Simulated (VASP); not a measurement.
Si: single point with PBEsol

Crystal: Si.

```xyz
2
Lattice="2.6625 2.6625 0.0000 -2.6625 2.6625 0.0000 0.0000 2.6625 2.7494" Properties=species:S:1:pos:R:3 pbc="T T T"
Si   -1.3312    3.9937    1.3747
Si    0.0000    0.0000    0.0000
```

This cell differs from its parent crystal: in-plane strain -0.02.

```
Program                : VASP 6.6.1
Task                   : single point
Functional             : PBEsol
Potentials or basis    : VASP PAW PBE potentials, release 64 (Si)
Cutoff                 : 520 eV
k mesh                 : 8 × 8 × 8
Occupations            : gaussian, width 0.01 eV
Spin                   : no spin polarisation
Dipole correction      : no
Further INCAR settings : ALGO = Normal; EDIFF = 1e-06; NBANDS = 11
```

```json
{"Pressure": "2.9 GPa", "Band gap on the k mesh": "0.28 eV, indirect (least direct gap 2.42 eV)"}
```

Stress tensor (GPa, compression positive):
```
4.00 0.00 0.00
0.00 4.00 0.00
0.00 0.00 0.81
```

Levels at points of the mesh, in eV from the valence-band top:
| k point | band 2 | band 3 | band 4 | band 5 | band 6 | band 7 |
| --- | --- | --- | --- | --- | --- | --- |
| (0.00, 0.00, 0.00) | -0.24 | 0.00 | 0.00 | 2.42 | 2.42 | 2.53 |
| (0.50, 0.00, 0.00) | -7.22 | -1.47 | -1.15 | 1.43 | 3.10 | 3.31 |
| (0.50, 0.50, 0.00) | -7.93 | -3.11 | -3.11 | 0.37 | 0.37 | 10.01 |
| (0.00, 0.00, 0.50) | -8.13 | -2.85 | -2.85 | 0.63 | 0.63 | 10.25 |

Run time: 32 s on 1 thread of Intel Xeon 8259CL, on a shared host, peak memory 0.16 GiB.

Caveat: the cell differs from its parent crystal (in-plane strain -0.02); the PAW data sets were made with another functional, which shifts forces and pressure a little. A k mesh can miss the band edges.
